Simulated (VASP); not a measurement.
TiPd2 under changes of volume

One of the cells (16.001 Å³/atom); the others are scaled copies at fixed shape and fractional positions:

```xyz
3
Lattice="-1.6482 1.6482 4.4173 1.6482 -1.6482 4.4173 1.6482 1.6482 -4.4173" Properties=species:S:1:pos:R:3 pbc="T T T"
Pd    0.0000    0.0000    3.0315
Pd    0.0000    0.0000    5.8031
Ti    0.0000    0.0000    0.0000
```

The cell comes from a database or a generator and needn't be the stable form of this composition.

* Program: VASP 6.6.1
* Functional: PBE
* Potentials or basis: VASP PAW PBE potentials, release 64 (Pd, Ti_sv)
* Cutoff: 520 eV
* k mesh: 11 × 11 × 11
* Occupations: fermi-dirac, width 0.05 eV
* Spin: no spin polarisation

```tsv
volume (Å³/atom)	energy over the lowest point (meV/atom)	pressure (GPa)	largest force (eV/Å)
14.746	?	?	?
15.059	8.07	6.0	0.087
15.373	0.00	2.2	0.027
16.001	3.95	-4.1	0.082
16.314	14.51	-6.7	0.132
16.628	29.95	-9.1	0.180
```

What does the run at 14.746 Å³/atom give?

Energy over the lowest point 23.96 meV/atom; pressure 10.2 GPa; largest force 0.151 eV/Å.

Worked out: A Birch-Murnaghan fit of order 3 (a polynomial in V^(-2/3)) to the other rows has its minimum at 15.58 Å³/atom with B0 = V·E''(V) = 163 GPa and B' = 4.8 at fixed shape and positions, which overstates the stiffness. It gives 23.92 meV/atom at 14.746 Å³/atom, against the run's 23.96, and -dE/dV = 10.3 GPa, against 10.2.

Energies are extrapolated to zero smearing.

Cost: 6 timed runs behind this (PBE equation of state; inputs of 3 atoms) took 92 s to 4.5 min of wall time each (median 4 min), on one MPI rank of Intel Xeon Platinum 8559C (Emerald Rapids). Launch command: `mpirun -np 1 vasp_std > vasp.out`. The hosts were shared with other jobs, which can slow a run.
